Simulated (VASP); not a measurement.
# RbCaH3 (Cmmm) in VASP: further runs

RbCaH3 is run at these levels: r2SCAN; tasks: single point.

Program: VASP 6.6.1. These are calculated values, not measurements. Logs are shortened: lines on timing, memory, paths and dates and some standing lists are left out, and cuts for length are marked.

## Step 1: The cell of the first run

Symmetry: Cmmm, No. 65, orthorhombic system. Conventional cell: a = 6.238 Å, b = 6.623 Å, c = 4.547 Å, α = 90.00°, β = 90.00°, γ = 90.00°. Rb (site symmetry mmm) has 12 H at 3.12 to 3.31 Å and 8 Ca at 3.86 to 4.02 Å within 4.1 Å. Ca (site symmetry mmm) has 6 H at 2.27 Å within 3.0 Å. H (site symmetry mmm) has 2 Ca at 2.27 Å and 4 Rb at 3.12 to 3.31 Å and 8 H at 3.22 Å within 3.4 Å. H (site symmetry 2/m) has 2 Ca at 2.27 Å and 8 H at 3.12 to 3.31 Å and 4 Rb at 3.22 Å within 3.4 Å.

## Step 2: Single point, r2SCAN (strain -0.0600 x Voigt [0, 0, 0, 1, 0, 0])

The input, POSCAR:

```
RbCaH3
1.0
    4.5470000000      0.0000000000      0.0000000000
    0.0000000000      4.5470000000     -0.1364100000
    0.0000000000     -0.1364100000      4.5470000000
Rb Ca H
1 1 3
Direct
    0.0000000000      0.0000000000      0.0000000000
    0.5000000000      0.5000000000      0.5000000000
    0.0000000000      0.5000000000      0.5000000000
    0.5000000000      0.0000000000      0.5000000000
    0.5000000000      0.5000000000      0.0000000000
```

The input, INCAR.step1:

```
SYSTEM = RbCaH3
PREC = Accurate ; ENCUT = 520
ISMEAR = 0 ; SIGMA = 0.05
LREAL = .FALSE. ; LASPH = .TRUE.
NELM = 100 ; NBANDS = 19
GGA = PE ; ALGO = Normal
EDIFF = 1E-4 ; LWAVE = .TRUE.
LCHARG = .FALSE.
```

The input, INCAR.step2:

```
SYSTEM = RbCaH3
PREC = Accurate ; ENCUT = 520
EDIFF = 1E-6 ; ISMEAR = 0
SIGMA = 0.05 ; LREAL = .FALSE.
LASPH = .TRUE. ; NELM = 100
ALGO = Normal ; ISIF = 2
LWAVE = .FALSE. ; LCHARG = .FALSE.
METAGGA = R2SCAN ; LMIXTAU = .TRUE.
NBANDS = 19 ; ISTART = 1
```

The input, KPOINTS:

```
Automatic mesh
0
G
  6 6 6
  0 0 0
```

Potentials or basis: VASP PAW PBE potentials, release 64 (Rb_sv, Ca_sv, H).

The run is started by

```sh
$ cat potpaw_PBE.64/Rb_sv/POTCAR potpaw_PBE.64/Ca_sv/POTCAR potpaw_PBE.64/H/POTCAR > POTCAR
$ cp INCAR.step1 INCAR
$ mpirun -np 1 vasp_std > vasp.out
$ cp INCAR.step2 INCAR
$ mpirun -np 1 vasp_std > vasp.out
```

OUTCAR:

```text
SYSTEM = RbCaH3
   PREC = Accurate
   ENCUT = 520
   EDIFF = 1E-6
   ISMEAR = 0
   LREAL = .FALSE.
   LASPH = .TRUE.
   NELM = 100
   ISIF = 2
   METAGGA = R2SCAN
   ISTART = 1

 ion  position               nearest neighbor table
   1  0.000  0.000  0.000-   3 3.12   3 3.12   5 3.22   4 3.22   5 3.22   4 3.22   4 3.22   5 3.22
                             4 3.22   5 3.22   3 3.31   3 3.31   2 3.86   2 3.86   2 3.86   2 3.86
   2  0.500  0.500  0.500-   1 3.86   1 3.86   1 3.86   1 3.86   1 4.02   1 4.02   1 4.02   1 4.02

   3  0.000  0.500  0.500-   1 3.12   1 3.12   1 3.31   1 3.31
   4  0.500  0.000  0.500-   1 3.22   1 3.22   1 3.22   1 3.22
   5  0.500  0.500  0.000-   1 3.22   1 3.22   1 3.22   1 3.22

  LATTYP: Found a base centered orthorhombic cell.
 ALAT       =     6.2375161961
 B/A-ratio  =     1.0618556701
 C/A-ratio  =     0.7289760631

  Lattice vectors:

 A1 = (   0.0000000000,   4.5470000000,  -0.1364100000)
 A2 = (   0.0000000000,  -0.1364100000,   4.5470000000)
 A3 = (   4.5470000000,   0.0000000000,   0.0000000000)

Analysis of symmetry for initial positions (statically):
=====================================================================
 Subroutine PRICEL returns:
 Original cell was already a primitive cell.

 Routine SETGRP: Setting up the symmetry group for a
 base centered orthorhombic supercell.

 Subroutine GETGRP returns: Found  8 space group operations
 (whereof  8 operations were pure point group operations)
 out of a pool of  8 trial point group operations.

The static configuration has the point symmetry D_2h.

Analysis of symmetry for dynamics (positions and initial velocities):
=====================================================================
 Subroutine PRICEL returns:
 Original cell was already a primitive cell.

 Routine SETGRP: Setting up the symmetry group for a
 base centered orthorhombic supercell.

 Subroutine GETGRP returns: Found  8 space group operations
 (whereof  8 operations were pure point group operations)
 out of a pool of  8 trial point group operations.

The dynamic configuration has the point symmetry D_2h.

 Subroutine INISYM returns: Found  8 space group operations
 (whereof  8 operations are pure point group operations),
 and found     1 'primitive' translations

----------------------------------------------------------------------------------------

                                     Primitive cell

  volume of cell :      93.9256

  direct lattice vectors                    reciprocal lattice vectors
     4.547000000  0.000000000  0.000000000     0.219925225  0.000000000  0.000000000
     0.000000000  4.547000000 -0.136410000     0.000000000  0.220123336  0.006603700
     0.000000000 -0.136410000  4.547000000     0.000000000  0.006603700  0.220123336

  length of vectors
     4.547000000  4.549045690  4.549045690     0.219925225  0.220222370  0.220222370

  position of ions in fractional coordinates (direct lattice)
     0.000000000  0.000000000  0.000000000
     0.500000000  0.500000000  0.500000000
     0.000000000  0.500000000  0.500000000
     0.500000000  0.000000000  0.500000000
     0.500000000  0.500000000  0.000000000

  ion indices of the primitive-cell ions
   primitive index   ion index
                 1           1
                 2           2
                 3           3
                 4           4
                 5           5

----------------------------------------------------------------------------------------

 KPOINTS: Automatic mesh

Automatic generation of k-mesh.
 Grid dimensions read from file:
 generate k-points for:    6    6    6

 Generating k-lattice:

  Cartesian coordinates                     Fractional coordinates (reciprocal lattice)
     0.036654204  0.000000000  0.000000000     0.166666667  0.000000000  0.000000000
     0.000000000  0.036687223  0.001100617     0.000000000  0.166666667 -0.000000000
     0.000000000  0.001100617  0.036687223     0.000000000 -0.000000000  0.166666667

  Length of vectors
     0.036654204  0.036703728  0.036703728

  Shift w.r.t. Gamma in fractional coordinates (k-lattice)
     0.000000000  0.000000000  0.000000000

 Subroutine IBZKPT returns following result:
 ===========================================

 Found     52 irreducible k-points:

 Following reciprocal coordinates:
            Coordinates               Weight
  0.000000  0.000000  0.000000      1.000000
  0.166667  0.000000  0.000000      2.000000
  0.333333  0.000000  0.000000      2.000000
  0.500000  0.000000  0.000000      1.000000
  0.000000  0.166667 -0.000000      4.000000
  0.166667  0.166667 -0.000000      8.000000
[... 16 lines left out ...]
  0.333333  0.333333  0.166667      8.000000
  0.500000  0.333333  0.166667      4.000000
 [... further k-points ...]
   k-points           NKPTS =     52   k-points in BZ     NKDIM =     52   number of bands    NBANDS=     19
   number of dos      NEDOS =    301   number of ions     NIONS =      5
   total plane-waves  NPLWV =  46656
   dimension x,y,z NGX =    36 NGY =   36 NGZ =   36
   dimension x,y,z NGXF=    72 NGYF=   72 NGZF=   72
   ions per type =               1   1   3
   NGX,Y,Z   is equivalent  to a cutoff of  13.16, 13.16, 13.16 a.u.
   NGXF,Y,Z  is equivalent  to a cutoff of  26.32, 26.31, 26.31 a.u.
 SYSTEM =  RbCaH3
   PREC   = accura    normal or accurate (medium, high low for compatibility)
   ISTART =      1    job   : 0-new  1-cont  2-samecut
   ICHARG =      0    charge: 1-file 2-atom 10-const
   ISPIN  =      1    spin polarized calculation?
   LNONCOLLINEAR =      F non collinear calculations
   LSORBIT =      F    spin-orbit coupling
   LASPH  =      T    aspherical Exc in radial PAW
   ENCUT  =  520.0 eV  38.22 Ry    6.18 a.u.   8.45  8.46  8.46*2*pi/ulx,y,z
   NELM   =    100;   NELMIN=  2; NELMDL=  0     # of ELM steps
   EDIFF  = 0.1E-05   stopping-criterion for ELM
   LREAL  =      F    real-space projection
   EDIFFG = 0.1E-04   stopping-criterion for IOM
   NSW    =      0    number of steps for IOM
   IBRION =     -1    ionic relax: 0-MD 1-quasi-New 2-CG
   NFREE  =      0    steps in history (QN), initial steepest desc. (CG)
   ISIF   =      2    stress and relaxation
   ISYM   =      2    0-nonsym 1-usesym 2-fastsym
   POTIM  = 0.5000    time-step for ionic-motion
   TEBEG  =    0.0;   TEEND  =   0.0 temperature during run
   PSTRESS=    0.0 pullay stress
   NELECT =      22.0000    total number of electrons
   NUPDOWN=      -1.0000    fix difference up-down
   EMIN   =  10.00;   EMAX   =-10.00  energy-range for DOS
   EFERMI =   0.00;   METHOD = LEGACY
   ISMEAR =     0;   SIGMA  =   0.05  broadening in eV -4-tet -1-fermi 0-gaus
   EFERMI_NEDOS =   21; number of points for ismear=-14 and -15
   IALGO  =     38    algorithm
   IMIX   =      4    mixing-type and parameters
     AMIX     =   0.40;   BMIX     =  1.00
     AMIX_MAG =   1.60;   BMIX_MAG =  1.00
  volume/ion in A,a.u.               =      18.79       126.77
  Fermi-wavevector in a.u.,A,eV,Ry     =   1.009147  1.907011 13.855870  1.018378
  Thomas-Fermi vector in A             =   2.142057
   LORBIT       =      0    0 simple, 1 ext, 2 COOP (PROOUT), +10 PAW based schemes
   METAGGA = R2SCAN    functional components
   LHFCALC =     F    Hartree Fock is set to
   AEXX    =    0.0000 exact exchange contribution
   IVDW    =     0    specifies the selected vdW correction
   LEPSILON=     F    determine dielectric tensor
   LRPA    =     F    only Hartree local field effects (RPA)
 non-spin polarized calculation
 Gauss-broadening in eV      SIGMA  =   0.05
  energy-cutoff  :      520.00
  volume of cell :       93.93
 maximum number of plane-waves:      2563
 NGX is ok and might be reduce to    36
   NGX = 17   NGY = 17   NGZ = 17

 number of electron      22.0000000 magnetization

 Free energy of the ion-electron system (eV)
  ---------------------------------------------------
  ext. energy  EPLUGINS =         0.00000000
  ---------------------------------------------------
  free energy    TOTEN  =       -33.76757654 eV

  energy without entropy =      -33.76757654  energy(sigma->0) =      -33.76757654

 E-fermi :  -1.1464     XC(G=0):  -8.1037

 val. band max:       -1.4252073882   @ k =   0.0000   0.5000   0.5000
 cond. band min:       2.1926408910   @ k =   0.0000   0.5000   0.5000
 fundamental gap:      3.6178482792
 Fermi energy:        -1.1464442263

 k-point     1 :       0.0000    0.0000    0.0000
  band No.  band energies     occupation
      1     -41.5300      2.00000
      2     -27.6927      2.00000
      3     -21.6857      2.00000
      4     -21.6628      2.00000
      5     -21.6390      2.00000
      6     -11.2146      2.00000
[... 11 lines left out ...]
     18       6.6546      0.00000
     19       6.6557      0.00000

 k-point     2 :       0.1667    0.0000    0.0000
  band No.  band energies     occupation
      1     -41.5298      2.00000
      2     -27.6913      2.00000
      3     -21.6853      2.00000
      4     -21.6706      2.00000
      5     -21.6386      2.00000
      6     -11.2557      2.00000
[... 11 lines left out ...]
     18       6.2958      0.00000
     19       7.1202      0.00000

 k-point     3 :       0.3333    0.0000    0.0000
  band No.  band energies     occupation
      1     -41.5293      2.00000
      2     -27.6884      2.00000
      3     -21.6862      2.00000
      4     -21.6844      2.00000
      5     -21.6379      2.00000
      6     -11.3494      2.00000
[... 11 lines left out ...]
     18       5.8341      0.00000
     19       6.6931      0.00000

 k-point     4 :       0.5000    0.0000    0.0000
  band No.  band energies     occupation
      1     -41.5291      2.00000
      2     -27.6870      2.00000
      3     -21.6939      2.00000
      4     -21.6840      2.00000
      5     -21.6375      2.00000
      6     -11.3948      2.00000
[... 407 lines left out ...]
     18       6.5316      0.00000
     19       7.2363      0.00000

 k-point    23 :       0.3333    0.3333    0.1667
  band No.  band energies     occupation
      1     -41.5284      2.00000
      2     -27.6825      2.00000
      3     -21.7003      2.00000
      4     -21.6855      2.00000
      5     -21.6526      2.00000
      6     -11.3180      2.00000
[... 11 lines left out ...]
     18       7.1699      0.00000
     19       7.4887      0.00000

 k-point    24 :       0.5000    0.3333    0.1667
  band No.  band energies     occupation
      1     -41.5281      2.00000
      2     -27.6810      2.00000
      3     -21.7002      2.00000
      4     -21.6936      2.00000
      5     -21.6521      2.00000
      6     -11.3501      2.00000
[... 11 lines left out ...]
     18       7.2533      0.00000
     19       7.3715      0.00000

 [... further k-points ...]

------------------------ aborting loop because EDIFF is reached ----------------------------------------

  FORCE on cell =-STRESS in cart. coord.  units (eV):
  Direction    XX          YY          ZZ          XY          YZ          ZX
  --------------------------------------------------------------------------------------
  -------------------------------------------------------------------------------------
  Total       -0.2564855     -0.2538106     -0.2538106      0.0000000      0.6750405      0.0000000
  in kB       -4.3751158     -4.3294878     -4.3294878      0.0000000     11.5148055      0.0000000
  external PRESSURE =      -4.3446971 kB  Pullay stress =       0.0000000 kB

 VOLUME and BASIS-vectors are now :
 -----------------------------------------------------------------------------
  energy-cutoff  :      520.00
  volume of cell :       93.93
      direct lattice vectors                 reciprocal lattice vectors
     4.547000000  0.000000000  0.000000000     0.219925225  0.000000000  0.000000000
     0.000000000  4.547000000 -0.136410000     0.000000000  0.220123336  0.006603700
     0.000000000 -0.136410000  4.547000000     0.000000000  0.006603700  0.220123336

 POSITION                                       TOTAL-FORCE (eV/Angst)
 -----------------------------------------------------------------------------------
      0.00000      0.00000      0.00000         0.000000     -0.000000      0.000000
      2.27350      2.20530      2.20530         0.000000      0.000000      0.000000
      0.00000      2.20530      2.20530         0.000000     -0.000000      0.000000
      2.27350     -0.06821      2.27350         0.000000     -0.000000      0.000000
      2.27350      2.27350     -0.06821         0.000000     -0.000000      0.000000
 -----------------------------------------------------------------------------------
    total drift:                                0.000000      0.000000      0.000000

  FREE ENERGIE OF THE ION-ELECTRON SYSTEM (eV)
  ---------------------------------------------------
  free  energy   TOTEN  =       -33.7675765407 eV

  energy  without entropy=      -33.7675765407  energy(sigma->0) =      -33.76757654
```

Run time: 5 min. Hardware: 1 thread of Intel Xeon Platinum 8375C at 2.90GHz (Ice Lake), shared host; peak memory 0.28 GiB.

What came out:

```
Free energy            : -33.7676 eV
Pressure               : -0.4 GPa
Band gap on the k mesh : 3.62 eV
```

Caveat: the cell differs from its parent crystal (strain -0.0600 x Voigt [0, 0, 0, 1, 0, 0]); the PAW data sets were made with another functional, which shifts forces and pressure a little. A k mesh can miss the band edges.

(Continued in part 2 of 2.)
